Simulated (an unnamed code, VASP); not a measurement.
# TiS2: VASP beside the unnamed code

Wanted: the spread between two codes on one cell, functional and k mesh. The cell is taken from a series of runs on this material, whose earlier steps may have relaxed, scaled, displaced or heated it; both programs get it as it stands.

Method: plane waves, with VASP 6.6.1 beside it; PBE with D3(BJ), in the unnamed code.

**1. Starting point**

Symmetry: P-3m1, No. 164, trigonal system. Conventional cell: a = 3.327 Å, b = 3.327 Å, c = 5.545 Å, α = 90.00°, β = 90.00°, γ = 120.00°. Nearest to S lie 3 Ti at 2.40 Å. Nearest to Ti lie 6 S at 2.40 Å. Farther neighbours and most contacts between anions are not listed.

**2. VASP: zone-centre phonons, PBE with D3(BJ)**

Second derivatives magnify differences that forces hide, and they need a tight electronic threshold.

Lines of VASP's logs that name or quote its potential files are left out.

INCAR reads:

```
SYSTEM = TiS2
PREC = Accurate
ENCUT = 500
EDIFF = 1E-08
NELM = 120
ISMEAR = 1
SIGMA = 0.2
LREAL = .FALSE.
ALGO = Normal
GGA = PE
IVDW = 12
NBANDS = 18
LASPH = .TRUE.
LORBIT = 11
LWAVE = .FALSE.
LCHARG = .FALSE.
ISIF = 2
IBRION = 6
NFREE = 2
POTIM = 0.015
NSW = 1
GGA_COMPAT = .FALSE.
KPAR = 2
```

POSCAR reads:

```
TiS2
1.0
    3.3269525469      0.0000000000      0.0000000000
   -1.6634762734      2.8812254228      0.0000000000
    0.0000000000      0.0000000000      5.5449948360
S Ti
2 1
Direct
    0.3333333333      0.6666666667      0.2600137684
    0.6666666667      0.3333333333      0.7399862316
    0.0000000000      0.0000000000      0.0000000000
```

KPOINTS reads:

```
Automatic mesh
0
Gamma
15 15 8
0 0 0
```

Potentials, in the order of the species: S and Ti_sv (PBE family, release 64).

On the command line:

```
mpirun -np 2 vasp_std
```

Numbers of over 12 decimals in the logs are rounded to 6 here.

The log of the run:

```text
[banner, memory and clock lines left out]
running    2 mpi-ranks, on    1 nodes
 distrk:  each k-point on    1 cores,    2 groups
 distr:  one band on    1 cores,    1 groups

 POSCAR found type information on POSCAR S Ti
 POSCAR found :  2 types and       3 ions
 LDA part: xc-table for (Slater+PW92), standard interpolation
 POSCAR, INCAR and KPOINTS ok, starting setup
 FFT: planning ... GRIDC
 FFT: planning ... GRID_SOFT
 FFT: planning ... GRID
 WAVECAR not read
 entering main loop
       N       E                     dE             d eps       ncg     rms          rms(c)
DAV:   1     0.207472271865E+03    0.20747E+03   -0.11565E+04  6912   0.132E+03
DAV:   2    -0.263777674712E+01   -0.21011E+03   -0.20447E+03  7384   0.348E+02
DAV:   3    -0.225922983960E+02   -0.19955E+02   -0.19414E+02  9966   0.101E+02
DAV:   4    -0.233209985577E+02   -0.72870E+00   -0.72683E+00  8938   0.182E+01
DAV:   5    -0.233457624239E+02   -0.24764E-01   -0.24757E-01 10260   0.317E+00    0.151E+01
DAV:   6    -0.209322164317E+02    0.24135E+01   -0.30077E+01  8180   0.463E+01    0.108E+01
DAV:   7    -0.201031000101E+02    0.82912E+00   -0.15977E+01  8638   0.301E+01    0.618E+00
DAV:   8    -0.199036994037E+02    0.19940E+00   -0.28610E+00  8094   0.140E+01    0.266E+00
DAV:   9    -0.198499522020E+02    0.53747E-01   -0.40456E-01  8480   0.515E+00    0.680E-01
DAV:  10    -0.198503683927E+02   -0.41619E-03   -0.18791E-02  7916   0.114E+00    0.353E-01
DAV:  11    -0.198519236922E+02   -0.15553E-02   -0.10234E-02 10238   0.745E-01    0.354E-01
DAV:  12    -0.198503691724E+02    0.15545E-02   -0.61605E-03  9376   0.571E-01    0.863E-02
DAV:  13    -0.198503880789E+02   -0.18907E-04   -0.19003E-04  7914   0.107E-01    0.530E-02
DAV:  14    -0.198503692645E+02    0.18814E-04   -0.71201E-05  9098   0.548E-02    0.110E-02
DAV:  15    -0.198503692035E+02    0.60965E-07   -0.24190E-06  8628   0.120E-02    0.816E-03
DAV:  16    -0.198503686524E+02    0.55113E-06   -0.36563E-06  8702   0.124E-02    0.271E-03
DAV:  17    -0.198503687636E+02   -0.11117E-06   -0.26290E-07  7988   0.456E-03    0.157E-03
DAV:  18    -0.198503687567E+02    0.68480E-08   -0.32818E-08  6090   0.164E-03
   1 F= -.21099545E+02 E0= -.21100109E+02  d E =0.169224E-02
[... from here on, the cycles between the ionic steps are left out ...]
   2 F= -.21099057E+02 E0= -.21099619E+02  d E =0.168372E-02
   3 F= -.21099057E+02 E0= -.21099619E+02  d E =0.168374E-02
   4 F= -.21098354E+02 E0= -.21098897E+02  d E =0.162893E-02
   5 F= -.21098289E+02 E0= -.21098872E+02  d E =0.174745E-02
   6 F= -.21099176E+02 E0= -.21099730E+02  d E =0.166152E-02
   7 F= -.21099176E+02 E0= -.21099730E+02  d E =0.166152E-02
   8 F= -.21097822E+02 E0= -.21098382E+02  d E =0.167813E-02
 Finite differences progress:
  Degree of freedom:   4/  4
  Displacement:        1/  2
  Total:               7/  8
 bond charge predicted
       N       E                     dE             d eps       ncg     rms          rms(c)
DAV:   1    -0.198206039562E+02    0.28040E-01   -0.24798E+00  8818   0.368E+01    0.440E-01
DAV:   2    -0.198483426760E+02   -0.27739E-01   -0.30640E-01  6918   0.466E+00    0.219E-01
DAV:   3    -0.198486788784E+02   -0.33620E-03   -0.60980E-03  9044   0.703E-01    0.130E-01
DAV:   4    -0.198486543539E+02    0.24525E-04   -0.14326E-03  8838   0.307E-01    0.848E-02
DAV:   5    -0.198486383929E+02    0.15961E-04   -0.32255E-04  8814   0.150E-01    0.332E-02
DAV:   6    -0.198486431841E+02   -0.47911E-05   -0.20537E-05  8402   0.382E-02    0.227E-02
DAV:   7    -0.198486434451E+02   -0.26099E-06   -0.30045E-06  8192   0.134E-02    0.825E-03
DAV:   8    -0.198486435558E+02   -0.11074E-06   -0.10558E-06  8172   0.785E-03    0.187E-03
DAV:   9    -0.198486435383E+02    0.17532E-07   -0.17625E-07  7960   0.332E-03    0.207E-03
DAV:  10    -0.198486435370E+02    0.12824E-08   -0.95112E-09  4442   0.686E-04
   9 F= -.21097822E+02 E0= -.21098382E+02  d E =0.167812E-02
 Finite differences progress:
  Degree of freedom:   4/  4
  Displacement:        2/  2
  Total:               8/  8
```

Hardware: 2 MPI ranks of Intel Xeon Platinum 8259CL at 2.50GHz (Skylake/Cascade Lake), shared host.

From OUTCAR (step 2):

```text
ion  position               nearest neighbor table
   1  0.333  0.667  0.260-   3 2.40   3 2.40   3 2.40
   2  0.667  0.333  0.740-   3 2.40   3 2.40   3 2.40
   3  0.000  0.000  0.000-   1 2.40   2 2.40   1 2.40   2 2.40   2 2.40   1 2.40

  LATTYP: Found a hexagonal cell.
 ALAT       =     3.3269525469
 C/A-ratio  =     1.6666888866

 Subroutine GETGRP returns: Found 12 space group operations
 (whereof 12 operations were pure point group operations)

The static configuration has the point symmetry D_3d.

 Found    192 irreducible k-points:

   k-points           NKPTS =    192   k-points in BZ     NKDIM =    192   number of bands    NBANDS=     18

   dimension x,y,z NGX =    24 NGY =   24 NGZ =   40
   dimension x,y,z NGXF=    48 NGYF=   48 NGZF=   80

   ENCUT  =  500.0 eV  36.75 Ry    6.06 a.u.   6.07  6.07 10.11*2*pi/ulx,y,z

   NELECT =      24.0000    total number of electrons

 k-points in reciprocal lattice and weights: Automatic mesh
   0.00000000  0.00000000  0.00000000       0.001
   0.06666667  0.00000000  0.00000000       0.003
   0.13333333  0.00000000  0.00000000       0.003
   0.20000000  0.00000000  0.00000000       0.003
   0.26666667  0.00000000  0.00000000       0.003
   0.33333333  0.00000000  0.00000000       0.003
   0.40000000  0.00000000  0.00000000       0.003
   0.46666667  0.00000000  0.00000000       0.003
   0.06666667  0.06666667  0.00000000       0.003
[...]
0.33333333  0.26666667  0.50000000       0.007
   0.33333333  0.33333333  0.50000000       0.001

 Edisp (eV)   -1.24918

 average (electrostatic) potential at core
       1 -84.9123       2 -84.9618       3 -75.2573

 E-fermi :   6.3001

 k-point     1 :       0.0000    0.0000    0.0000
  band No.  band energies     occupation
    ...
      5      -7.7865      2.00000
      6      -5.8828      2.00000
      7       0.5341      2.00000
      8       3.6130      2.00000
      9       3.6130      2.00000
     10       6.4338      0.10332
     11       6.5692     -0.06712
     12       6.5692     -0.06712
     13       6.9091     -0.00015
     14       6.9091     -0.00015
    ...

 k-point     2 :       0.0667    0.0000    0.0000
  band No.  band energies     occupation
    ...
      7       0.6051      2.00000
      8       3.4987      2.00000
      9       3.6320      2.00000
     10       6.0009      2.05566
     11       6.2211      1.61439
     12       6.4171      0.17368
     13       7.0173     -0.00000
     14       7.2288     -0.00000
     15       7.3230     -0.00000
     16       9.7349     -0.00000
    ...

 k-point     3 :       0.1333    0.0000    0.0000
  band No.  band energies     occupation
    ...
      8       3.2162      2.00000
      9       3.6815      2.00000
     10       5.0648      2.00000
     11       5.7698      2.00115
     12       6.2652      1.29085
     13       6.9507     -0.00004
     14       7.5850     -0.00000
     15       7.5977     -0.00000
     16       9.6596     -0.00000
     17       9.8148     -0.00000
    ...

 Edisp (eV)   -1.24918

  Total       0.55271     0.55271    -0.00401     0.00000     0.00000     0.00000
  in kB      16.66033    16.66033    -0.12092     0.00000     0.00000     0.00000
  external pressure =       11.07 kB  Pullay stress =        0.00 kB

  energy-cutoff  :      500.00
  volume of cell :       53.15
      direct lattice vectors                 reciprocal lattice vectors
     3.326952547  0.000000000  0.000000000     0.300575372  0.173537272  0.000000000
    -1.663476273  2.881225423  0.000000000     0.000000000  0.347074544  0.000000000
     0.000000000  0.000000000  5.544994836     0.000000000  0.000000000  0.180342819

 POSITION                                       TOTAL-FORCE (eV/Angst)
 -----------------------------------------------------------------------------------
     -0.00000      1.92082      1.44178         0.000000     -0.000000     -0.112137
      1.66348      0.96041      4.10322         0.000000      0.000000     -0.117849
      0.00000      0.00000     -0.01500        -0.000000     -0.000000      0.229986
 -----------------------------------------------------------------------------------
    total drift:                                0.000001      0.000000     -0.000122

  FREE ENERGIE OF THE ION-ELECTRON SYSTEM (eV)
  ---------------------------------------------------
  free  energy   TOTEN  =       -21.0978222393 eV

  energy  without entropy=      -21.0995003609  energy(sigma->0) =      -21.09838161

 Eigenvectors and eigenvalues of the dynamical matrix
 ----------------------------------------------------

   1 f  =   11.692726 THz    73.467566 2PiTHz  390.027364 cm-1    48.357208 meV
             X         Y         Z           dx          dy          dz
     -0.000000  1.920817  1.441775     0.000000    0.000000   -0.462380
      1.663476  0.960408  4.103220     0.000000    0.000000   -0.462380
      0.000000  0.000000  0.000000    -0.000000   -0.000000    0.756578

   2 f  =   10.360958 THz    65.099819 2PiTHz  345.604358 cm-1    42.849460 meV
             X         Y         Z           dx          dy          dz
     -0.000000  1.920817  1.441775     0.000000    0.000000   -0.707107
      1.663476  0.960408  4.103220    -0.000000    0.000000    0.707107
      0.000000  0.000000  0.000000    -0.000000   -0.000000    0.000000

   3 f  =    7.312989 THz    45.948864 2PiTHz  243.935052 cm-1    30.244078 meV
             X         Y         Z           dx          dy          dz
     -0.000000  1.920817  1.441775     0.503684    0.496288   -0.000000
      1.663476  0.960408  4.103220    -0.503684   -0.496288    0.000000
      0.000000  0.000000  0.000000     0.000000   -0.000000   -0.000000

   4 f  =    7.312989 THz    45.948864 2PiTHz  243.935052 cm-1    30.244078 meV
             X         Y         Z           dx          dy          dz
     -0.000000  1.920817  1.441775     0.496288   -0.503684    0.000000
      1.663476  0.960408  4.103220    -0.496288    0.503684   -0.000000
      0.000000  0.000000  0.000000    -0.000000    0.000000    0.000000

   5 f  =    5.373754 THz    33.764291 2PiTHz  179.249132 cm-1    22.224050 meV
             X         Y         Z           dx          dy          dz
     -0.000000  1.920817  1.441775     0.329119    0.324290    0.000000
      1.663476  0.960408  4.103220     0.329119    0.324290   -0.000000
      0.000000  0.000000  0.000000    -0.539214   -0.531301   -0.000000

   6 f  =    5.373754 THz    33.764291 2PiTHz  179.249132 cm-1    22.224050 meV
             X         Y         Z           dx          dy          dz
     -0.000000  1.920817  1.441775     0.324290   -0.329119   -0.000000
      1.663476  0.960408  4.103220     0.324290   -0.329119    0.000000
      0.000000  0.000000  0.000000    -0.531301    0.539214    0.000000

   7 f/i=    0.001608 THz     0.010106 2PiTHz    0.053651 cm-1     0.006652 meV
             X         Y         Z           dx          dy          dz
     -0.000000  1.920817  1.441775    -0.000000    0.000000    0.534981
      1.663476  0.960408  4.103220    -0.000000    0.000000    0.534981
      0.000000  0.000000  0.000000    -0.000000    0.000000    0.653904

   8 f/i=    0.002648 THz     0.016639 2PiTHz    0.088335 cm-1     0.010952 meV
             X         Y         Z           dx          dy          dz
     -0.000000  1.920817  1.441775    -0.513564   -0.150892    0.000000
      1.663476  0.960408  4.103220    -0.513564   -0.150892    0.000000
      0.000000  0.000000  0.000000    -0.626927   -0.184199    0.000000

   9 f/i=    0.002648 THz     0.016639 2PiTHz    0.088335 cm-1     0.010952 meV
             X         Y         Z           dx          dy          dz
     -0.000000  1.920817  1.441775     0.150892   -0.513564    0.000000
      1.663476  0.960408  4.103220     0.150892   -0.513564    0.000000
      0.000000  0.000000  0.000000     0.184199   -0.626927    0.000000

 ELASTIC MODULI CONTR FROM IONIC RELAXATION (kBar)
 Direction    XX          YY          ZZ          XY          YZ          ZX
 --------------------------------------------------------------------------------
 XX        -409.2172   -282.0677   -650.4969     -0.0000    215.0523      0.0000
 YY        -282.0677   -409.2172   -650.4969     -0.0000   -215.0523     -0.0000
 ZZ        -650.4969   -650.4969  -1224.2310     -0.0000      0.0000     -0.0000
 XY          -0.0000     -0.0000     -0.0000    -63.5748     -0.0000    215.0522
 YZ         215.0523   -215.0523      0.0000     -0.0000   -727.4507     -0.0000
 ZX           0.0000     -0.0000     -0.0000    215.0522     -0.0000   -727.4498
 --------------------------------------------------------------------------------

 total charge
# of ion       s       p       d       tot
------------------------------------------
    1        1.359   2.379   0.000   3.738
    2        1.359   2.379   0.000   3.738
    3        2.193   6.206   1.848  10.247
--------------------------------------------------
tot          4.912  10.963   1.848  17.723

[... 3 further parts left out ...]
```

Levels, forces or a CONTCAR printed for this step are those of its last displaced cell, not of the structure at rest.

(Part 1 of 2 ends here.)

[Lines on the potential files, build, host, timing and source positions are cut from VASP's logs without a mark.]

[Logs are printed without paths, hosts, clocks, repeated set-up lines and the standing remarks that a program may print on its own settings, such as how far it seeks lower states.]

[Hosts, paths, dates, database ids (printed as entryN), source tags and the programs' standing remarks are cut or masked in the printed files.]

[VASP runs that did not converge can be left out without a line of their own.]
